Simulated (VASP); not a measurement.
# Hg8O15 (a cell with a defect) in VASP: a series of runs

The runs below take Hg8O15 (a cell with a defect) through single point, with PBE.

All numbers are computed with VASP 6.6.1; they aren't measurements. Logs are shortened: lines on timing, memory, paths and dates and some standing lists are left out, and cuts for length are marked.

## Step 1: The crystal as given

The cell holds a defect, 23 atoms: a = 6.101 Å, b = 6.031 Å, c = 9.633 Å, α = 90.00°, β = 90.00°, γ = 90.00°.

## Step 2: Single point, PBE

Input file INCAR:

```
SYSTEM = Hg8O15
PREC = Accurate ; ENCUT = 520
EDIFF = 1E-6 ; ISMEAR = -1
SIGMA = 0.05 ; LREAL = Auto
LASPH = .TRUE. ; NELM = 80
ALGO = Fast ; ISIF = 2
LWAVE = .FALSE. ; LCHARG = .TRUE.
GGA = PE ; LELF = .TRUE.
LVHAR = .TRUE. ; NBANDS = 110
```

Input file KPOINTS:

```
regular mesh
0
G
  2 2 2
  0 0 0
```

Input file POSCAR:

```
Hg8O15
1.0
    6.1008900000      0.0000000000      0.0000000000
    0.0000000000      6.0306500000      0.0000000000
    0.0000000000      0.0000000000      9.6329840000
Hg O
8 15
Direct
   -0.0041290697      0.0026459834     -0.0024117138
    0.4910201626     -0.0278973245      0.2463603178
    0.5083972994      0.4938668303      0.0260296290
    0.0323821606      0.5096664539      0.2460540784
   -0.0083959881      0.0020569922      0.4971250861
    0.4961577737      0.0059190966      0.7479961557
    0.4937489448      0.5073114838      0.4715721525
   -0.0008482369      0.5036024309      0.7471987912
    0.0672354361      0.0723966737      0.2062312156
    0.4203117906      0.9384880568      0.4607504798
    0.9350193169      0.5670178173      0.0391074043
    0.9196833577      0.9331022361      0.2892487935
    0.5641421170      0.0625695406      0.0399994436
    0.4417724299      0.5560929585      0.2439194335
    0.0675252299      0.4302357126      0.4590885856
    0.0660400368      0.0705890741      0.7043191393
    0.4251240393      0.9187850398      0.9535307024
    0.5704926658      0.4349383566      0.7996311423
    0.9125204683      0.5641867792      0.5392131867
    0.9222221676      0.9313738983      0.7898032427
    0.5607817876      0.0897588154      0.5399456700
    0.4397848511      0.5650807127      0.7046916096
    0.0837320457      0.4331209737      0.9532085800
```

Potentials or basis: VASP PAW PBE potentials, release 64 (Hg, O).

Command:

```
cat potpaw_PBE.64/Hg/POTCAR potpaw_PBE.64/O/POTCAR > POTCAR
mpirun -np 1 vasp_std > vasp.out
```

OUTCAR:

```text
SYSTEM = Hg8O15
   PREC = Accurate
   ENCUT = 520
   EDIFF = 1E-6
   ISMEAR = -1
   LREAL = Auto
   LASPH = .TRUE.
   NELM = 80
   ISIF = 2
   GGA = PE

 ion  position               nearest neighbor table
   1  0.996  0.003  0.998-  20 2.10   9 2.10  11 2.68  23 2.69  13 2.69  17 2.70  12 2.88  16 2.89
                             4 3.82   8 3.86   2 3.86   8 3.87
   2  0.491  0.972  0.246-  13 2.11  10 2.12  14 2.53  12 2.66   9 2.68  17 2.87   7 3.54   3 3.58
                             3 3.80   1 3.86
   3  0.508  0.494  0.026-  14 2.17  18 2.24  13 2.63  11 2.64  17 2.70  23 2.71   2 3.58   4 3.60
                             2 3.80   4 3.84
   4  0.032  0.510  0.246-  11 2.11  15 2.12  14 2.51   9 2.67  12 2.68  23 2.88   7 3.56   3 3.60
                             1 3.82   3 3.84   5 3.84
   5  0.992  0.002  0.497-  16 2.09  12 2.09  15 2.65  10 2.67  21 2.71  19 2.71   9 2.87  20 2.88
                             4 3.84   8 3.85   8 3.87   6 3.87
   6  0.496  0.006  0.748-  17 2.09  21 2.10  20 2.67  18 2.67  16 2.69  22 2.71  10 2.83  13 2.86
                             5 3.87
   7  0.494  0.507  0.472-  14 2.24  22 2.30  21 2.63  10 2.64  15 2.64  19 2.66   2 3.54   4 3.56
[... 4 lines left out ...]
  10  0.420  0.938  0.461-  21 1.47   2 2.12   7 2.64   5 2.67   6 2.83
  11  0.935  0.567  0.039-  23 1.47   4 2.11   3 2.64   1 2.68   8 2.86
  12  0.920  0.933  0.289-   9 1.47   5 2.09   2 2.66   4 2.68   1 2.88
  13  0.564  0.063  0.040-  17 1.47   2 2.11   3 2.63   1 2.69   6 2.86
  14  0.442  0.556  0.244-   3 2.17   7 2.24   4 2.51   2 2.53
  15  0.068  0.430  0.459-  19 1.46   4 2.12   7 2.64   5 2.65   8 2.84
  16  0.066  0.071  0.704-  20 1.47   5 2.09   8 2.68   6 2.69   1 2.89
  17  0.425  0.919  0.954-  13 1.47   6 2.09   1 2.70   3 2.70   2 2.87
  18  0.570  0.435  0.800-  22 1.45   3 2.24   6 2.67   8 2.70
  19  0.913  0.564  0.539-  15 1.46   8 2.10   7 2.66   5 2.71
  20  0.922  0.931  0.790-  16 1.47   1 2.10   8 2.65   6 2.67   5 2.88
  21  0.561  0.090  0.540-  10 1.47   6 2.10   7 2.63   5 2.71
  22  0.440  0.565  0.705-  18 1.45   7 2.30   6 2.71   8 2.74
  23  0.084  0.433  0.953-  11 1.47   8 2.09   1 2.69   3 2.71   4 2.88

  LATTYP: Found a simple orthorhombic cell.
 ALAT       =     6.0306500000
 B/A-ratio  =     1.0116471690
 C/A-ratio  =     1.5973376004

  Lattice vectors:

 A1 = (   0.0000000000,  -6.0306500000,   0.0000000000)
 A2 = (   6.1008900000,   0.0000000000,   0.0000000000)
 A3 = (   0.0000000000,   0.0000000000,   9.6329840000)

Analysis of symmetry for initial positions (statically):
=====================================================================
 Subroutine PRICEL returns:
 Original cell was already a primitive cell.

 Routine SETGRP: Setting up the symmetry group for a
 simple orthorhombic supercell.

 Subroutine GETGRP returns: Found  1 space group operations
 (whereof  1 operations were pure point group operations)
 out of a pool of  8 trial point group operations.

The static configuration has the point symmetry C_1 .

Analysis of symmetry for dynamics (positions and initial velocities):
=====================================================================
 Subroutine PRICEL returns:
 Original cell was already a primitive cell.

 Routine SETGRP: Setting up the symmetry group for a
 simple orthorhombic supercell.

 Subroutine GETGRP returns: Found  1 space group operations
 (whereof  1 operations were pure point group operations)
 out of a pool of  8 trial point group operations.

The dynamic configuration has the point symmetry C_1 .

 Subroutine INISYM returns: Found  1 space group operations
 (whereof  1 operations are pure point group operations),
 and found     1 'primitive' translations

----------------------------------------------------------------------------------------

                                     Primitive cell

  volume of cell :     354.4199

  direct lattice vectors                    reciprocal lattice vectors
     6.100890000  0.000000000  0.000000000     0.163910511  0.000000000  0.000000000
     0.000000000  6.030650000  0.000000000     0.000000000  0.165819605  0.000000000
     0.000000000  0.000000000  9.632984000     0.000000000  0.000000000  0.103809993

  length of vectors
     6.100890000  6.030650000  9.632984000     0.163910511  0.165819605  0.103809993

  position of ions in fractional coordinates (direct lattice)
     0.995870930  0.002645983  0.997588286
     0.491020163  0.972102675  0.246360318
     0.508397299  0.493866830  0.026029629
     0.032382161  0.509666454  0.246054078
     0.991604012  0.002056992  0.497125086
     0.496157774  0.005919097  0.747996156
[... 15 lines left out ...]
     0.439784851  0.565080713  0.704691610
     0.083732046  0.433120974  0.953208580

  ion indices of the primitive-cell ions
   primitive index   ion index
                 1           1
                 2           2
                 3           3
                 4           4
                 5           5
                 6           6
[... 15 lines left out ...]
                22          22
                23          23

----------------------------------------------------------------------------------------

 KPOINTS: regular mesh

Automatic generation of k-mesh.
 Grid dimensions read from file:
 generate k-points for:    2    2    2

 Generating k-lattice:

  Cartesian coordinates                     Fractional coordinates (reciprocal lattice)
     0.081955256  0.000000000  0.000000000     0.500000000  0.000000000  0.000000000
     0.000000000  0.082909802  0.000000000     0.000000000  0.500000000  0.000000000
     0.000000000  0.000000000  0.051904996     0.000000000  0.000000000  0.500000000

  Length of vectors
     0.081955256  0.082909802  0.051904996

  Shift w.r.t. Gamma in fractional coordinates (k-lattice)
     0.000000000  0.000000000  0.000000000

 Subroutine IBZKPT returns following result:
 ===========================================

 Found      8 irreducible k-points:

 Following reciprocal coordinates:
            Coordinates               Weight
  0.000000  0.000000  0.000000      1.000000
  0.500000  0.000000  0.000000      1.000000
  0.000000  0.500000  0.000000      1.000000
  0.500000  0.500000  0.000000      1.000000
  0.000000  0.000000  0.500000      1.000000
  0.500000  0.000000  0.500000      1.000000
  0.000000  0.500000  0.500000      1.000000
  0.500000  0.500000  0.500000      1.000000
   k-points           NKPTS =      8   k-points in BZ     NKDIM =      8   number of bands    NBANDS=    110
   number of dos      NEDOS =    301   number of ions     NIONS =     23
   total plane-waves  NPLWV = 165888
   dimension x,y,z NGX =    48 NGY =   48 NGZ =   72
   dimension x,y,z NGXF=    96 NGYF=   96 NGZF=  144
   ions per type =               8  15
   NGX,Y,Z   is equivalent  to a cutoff of  13.08, 13.23, 12.43 a.u.
   NGXF,Y,Z  is equivalent  to a cutoff of  26.16, 26.46, 24.85 a.u.
 SYSTEM =  Hg8O15
   PREC   = accura    normal or accurate (medium, high low for compatibility)
   ISTART =      0    job   : 0-new  1-cont  2-samecut
   ICHARG =      2    charge: 1-file 2-atom 10-const
   ISPIN  =      1    spin polarized calculation?
   LNONCOLLINEAR =      F non collinear calculations
   LSORBIT =      F    spin-orbit coupling
   LASPH  =      T    aspherical Exc in radial PAW
   ENCUT  =  520.0 eV  38.22 Ry    6.18 a.u.  11.34 11.21 17.91*2*pi/ulx,y,z
   NELM   =     80;   NELMIN=  2; NELMDL= -5     # of ELM steps
   EDIFF  = 0.1E-05   stopping-criterion for ELM
   LREAL  =      T    real-space projection
   EDIFFG = 0.1E-04   stopping-criterion for IOM
   NSW    =      0    number of steps for IOM
   IBRION =     -1    ionic relax: 0-MD 1-quasi-New 2-CG
   NFREE  =      0    steps in history (QN), initial steepest desc. (CG)
   ISIF   =      2    stress and relaxation
   ISYM   =      2    0-nonsym 1-usesym 2-fastsym
   POTIM  = 0.5000    time-step for ionic-motion
   TEBEG  =    0.0;   TEEND  =   0.0 temperature during run
   PSTRESS=    0.0 pullay stress
   NELECT =     186.0000    total number of electrons
   NUPDOWN=      -1.0000    fix difference up-down
   EMIN   =  10.00;   EMAX   =-10.00  energy-range for DOS
   EFERMI =   0.00;   METHOD = LEGACY
   ISMEAR =    -1;   SIGMA  =   0.05  broadening in eV -4-tet -1-fermi 0-gaus
   EFERMI_NEDOS =   21; number of points for ismear=-14 and -15
   IALGO  =     68    algorithm
   IMIX   =      4    mixing-type and parameters
     AMIX     =   0.40;   BMIX     =  1.00
     AMIX_MAG =   1.60;   BMIX_MAG =  1.00
  volume/ion in A,a.u.               =      15.41       103.99
  Fermi-wavevector in a.u.,A,eV,Ry     =   1.320504  2.495391 23.724902  1.743731
  Thomas-Fermi vector in A             =   2.450325
   LORBIT       =      0    0 simple, 1 ext, 2 COOP (PROOUT), +10 PAW based schemes
   GGA     = PE    functional components
   LHFCALC =     F    Hartree Fock is set to
   AEXX    =    0.0000 exact exchange contribution
   IVDW    =     0    specifies the selected vdW correction
   LEPSILON=     F    determine dielectric tensor
   LRPA    =     F    only Hartree local field effects (RPA)
 non-spin polarized calculation
 RMM-DIIS sequential band-by-band and
  energy-cutoff  :      520.00
  volume of cell :      354.42
 maximum number of plane-waves:      9594
 NGX is ok and might be reduce to    48
   NGX = 23   NGY = 23   NGZ = 35

 number of electron     185.9999997 magnetization

 Free energy of the ion-electron system (eV)
  ---------------------------------------------------
  ext. energy  EPLUGINS =         0.00000000
  ---------------------------------------------------
  free energy    TOTEN  =       -74.36220759 eV

  energy without entropy =      -74.33733697  energy(sigma->0) =      -74.34977228

 E-fermi :   1.7005     XC(G=0):  -9.9875

 val. band max:        1.6494680109   @ k =   0.0000   0.0000   0.0000
 cond. band min:       1.7167099174   @ k =   0.0000   0.0000   0.5000
 fundamental gap:      0.0672419066
 Fermi energy:         1.7004850916

 k-point     1 :       0.0000    0.0000    0.0000
  band No.  band energies     occupation
      1     -20.7381      2.00000
      2     -20.6229      2.00000
      3     -20.5880      2.00000
      4     -20.5121      2.00000
      5     -20.4809      2.00000
      6     -20.4385      2.00000
[... 853 lines left out ...]
    104       5.8048      0.00000
    105       5.8643      0.00000
 [bands above 105 left out]

------------------------ aborting loop because EDIFF is reached ----------------------------------------

  FORCE on cell =-STRESS in cart. coord.  units (eV):
  Direction    XX          YY          ZZ          XY          YZ          ZX
  --------------------------------------------------------------------------------------
  -------------------------------------------------------------------------------------
  Total        5.5907584      5.7243621      9.3261017     -0.0044832      0.1010459      0.1401617
  in kB       25.2733695     25.8773335     42.1592205     -0.0202667      0.4567844      0.6336096
  external PRESSURE =      31.1033078 kB  Pullay stress =       0.0000000 kB

 VOLUME and BASIS-vectors are now :
 -----------------------------------------------------------------------------
  energy-cutoff  :      520.00
  volume of cell :      354.42
      direct lattice vectors                 reciprocal lattice vectors
     6.100890000  0.000000000  0.000000000     0.163910511  0.000000000  0.000000000
     0.000000000  6.030650000  0.000000000     0.000000000  0.165819605  0.000000000
     0.000000000  0.000000000  9.632984000     0.000000000  0.000000000  0.103809993

 POSITION                                       TOTAL-FORCE (eV/Angst)
 -----------------------------------------------------------------------------------
      6.07570      0.01596      9.60975         0.001025      0.001534      0.003747
      2.99566      5.86241      2.37318        -0.001590     -0.017203      0.002596
      3.10168      2.97834      0.25074         0.014794     -0.010113     -0.033941
      0.19756      3.07362      2.37024         0.016010      0.005889      0.003503
      6.04967      0.01241      4.78880        -0.003037      0.000040     -0.001662
      3.02700      0.03570      7.20543         0.003807      0.001998     -0.010175
[... 15 lines left out ...]
      2.68308      3.40780      6.78828        -0.122799      0.117269     -0.083971
      0.51084      2.61200      9.18224         0.154544     -0.132355      0.048768
 -----------------------------------------------------------------------------------
    total drift:                               -0.014398      0.006172     -0.022125

  FREE ENERGIE OF THE ION-ELECTRON SYSTEM (eV)
  ---------------------------------------------------
  free  energy   TOTEN  =       -74.3622075882 eV

  energy  without entropy=      -74.3373369687  energy(sigma->0) =      -74.34977228
```

Run time: 5.9 min. Hardware: 1 thread of Intel Xeon Platinum 8488C (Sapphire Rapids), shared host; peak memory 0.51 GiB.

What came out:

```
Free energy            : -74.3622 eV
Pressure               : 3.1 GPa
Largest force          : 0.219 eV/Å
Band gap on the k mesh : 0.07 eV, indirect (least direct gap 0.12 eV)
```

Forces on the atoms (eV/Å):
```
Hg   0.001  0.002  0.004
Hg  -0.002 -0.017  0.003
Hg   0.015 -0.010 -0.034
Hg   0.016  0.006  0.004
Hg  -0.003  0.000 -0.002
Hg   0.004  0.002 -0.010
Hg   0.028 -0.026  0.020
Hg   0.002  0.006 -0.006
O    0.149  0.139  0.054
O   -0.138 -0.123  0.043
O   -0.159  0.125 -0.040
O   -0.153 -0.138 -0.064
O    0.138  0.149 -0.040
O   -0.020  0.017  0.034
O    0.131 -0.139  0.038
O    0.147  0.137  0.059
O   -0.142 -0.149  0.055
O    0.120 -0.119  0.061
O   -0.163  0.131 -0.047
O   -0.144 -0.139 -0.050
O    0.142  0.161 -0.046
O   -0.123  0.117 -0.084
O    0.155 -0.132  0.049
```

Stress tensor (GPa, compression positive):
```
2.53 0.00 0.06
0.00 2.59 0.05
0.06 0.05 4.22
```

Caveat: the k mesh is coarse (spacing up to 0.52 Å⁻¹), so the values aren't converged; spin-orbit coupling is left out, which moves the levels of the heavy elements.

## Step 3: Single point, PBE

Input file INCAR:

```
SYSTEM = Hg8O15
PREC = Accurate
ENCUT = 520
EDIFF = 1E-7
ISMEAR = -1
SIGMA = 0.05
LREAL = Auto
LASPH = .TRUE.
NELM = 80
ALGO = Fast
ISIF = 2
LWAVE = .FALSE.
LCHARG = .FALSE.
GGA = PE
NBANDS = 110
```

KPOINTS is that of step 2.

Input file POSCAR:

```
Hg8O15
1.0
    6.1008900000      0.0000000000      0.0000000000
    0.0000000000      6.0306500000      0.0000000000
    0.0000000000      0.0000000000      9.6329840000
Hg O
8 15
Direct
   -0.0000901508      0.0025292464     -0.0012661705
    0.4952282372     -0.0205233267      0.2473869987
    0.5087290543      0.4907553912      0.0254242092
    0.0214891598      0.5061679918      0.2475225745
   -0.0060922259      0.0021821860      0.4984222957
    0.4974829902      0.0026723488      0.7484755503
    0.4915576252      0.5071869533      0.4723223873
   -0.0030166091      0.5031079569      0.7483485906
    0.0712214120      0.0715176639      0.2073120852
    0.4230050042      0.9396274033      0.4598801368
    0.9353117332      0.5679906809      0.0401345004
    0.9229815650      0.9332193047      0.2903597681
    0.5682967567      0.0597086550      0.0400337009
    0.4579799013      0.5383870727      0.2458414755
    0.0632197925      0.4326661305      0.4593851708
    0.0687080082      0.0715955991      0.7055103590
    0.4288951284      0.9148390306      0.9546847581
    0.5664794809      0.4339489110      0.7977413852
    0.9100793491      0.5673685258      0.5406907143
    0.9246447649      0.9327178662      0.7911539145
    0.5635366315      0.0886337294      0.5408598208
    0.4347983655      0.5645270410      0.7032542564
    0.0842062388      0.4341054447      0.9545219840
```

Potentials or basis: VASP PAW PBE potentials, release 64 (Hg, O).

Command:

```
cat potpaw_PBE.64/Hg/POTCAR potpaw_PBE.64/O/POTCAR > POTCAR
mpirun -np 1 vasp_std > vasp.out
```

Wall time 6.3 min (1 thread of Intel Xeon Platinum 8488C (Sapphire Rapids), shared host); peak memory 0.51 GiB.

The run converged. Its results:

- Free energy: -74.3256 eV
- Pressure: 3.0 GPa
- Largest force: 0.264 eV/Å
- Band gap on the k mesh: 0.09 eV, indirect (least direct gap 0.14 eV)

Forces on the atoms (eV/Å):
```
Hg   0.004 -0.002 -0.005
Hg  -0.007 -0.123 -0.006
Hg   0.010 -0.007 -0.020
Hg   0.133  0.035 -0.003
Hg  -0.005 -0.001 -0.002
Hg   0.008  0.004 -0.006
Hg   0.032 -0.037  0.015
Hg   0.000  0.011 -0.011
O    0.143  0.134  0.053
O   -0.150 -0.141  0.069
O   -0.152  0.131 -0.046
O   -0.143 -0.135 -0.056
O    0.139  0.139 -0.042
O   -0.191  0.181  0.002
O    0.157 -0.152  0.071
O    0.150  0.147  0.065
O   -0.147 -0.158  0.044
O    0.146 -0.140  0.097
O   -0.159  0.125 -0.056
O   -0.150 -0.147 -0.057
O    0.131  0.153 -0.054
O   -0.112  0.122 -0.089
O    0.163 -0.139  0.038
```

Stress tensor (GPa, compression positive):
```
 2.39 -0.02  0.07
-0.02  2.46  0.03
 0.07  0.03  4.12
```

Levels at points of the mesh, in eV from the valence-band top:
```
           k point  band 89  band 90  band 91  band 92  band 93  band 94  band 95  band 96  band 97  band 98
(0.00, 0.00, 0.00)    -0.73    -0.37    -0.24    -0.12     0.00     0.76     1.27     1.53     2.16     2.45
(0.50, 0.00, 0.00)    -1.00    -0.69    -0.63    -0.32    -0.28     0.71     1.47     1.71     1.76     1.85
(0.00, 0.50, 0.00)    -1.03    -0.72    -0.66    -0.27    -0.25     0.70     1.43     1.71     1.77     1.84
(0.50, 0.50, 0.00)    -1.27    -1.12    -1.02    -1.00    -0.76     0.82     1.72     1.77     1.89     2.03
(0.00, 0.00, 0.50)    -0.53    -0.43    -0.41    -0.19    -0.05     0.09     0.74     1.99     2.24     2.37
(0.50, 0.00, 0.50)    -0.90    -0.73    -0.67    -0.57    -0.24     0.35     1.18     1.21     1.59     2.19
(0.00, 0.50, 0.50)    -0.94    -0.78    -0.52    -0.48    -0.20     0.34     1.23     1.25     1.57     2.13
(0.50, 0.50, 0.50)    -1.27    -1.24    -1.16    -1.10    -0.66     0.48     1.71     1.75     1.81     1.82
```

Caveat: the k mesh is coarse (spacing up to 0.52 Å⁻¹), so the values aren't converged; spin-orbit coupling is left out, which moves the levels of the heavy elements. A hybrid or GW would open this gap; PBE tends to underestimate it.
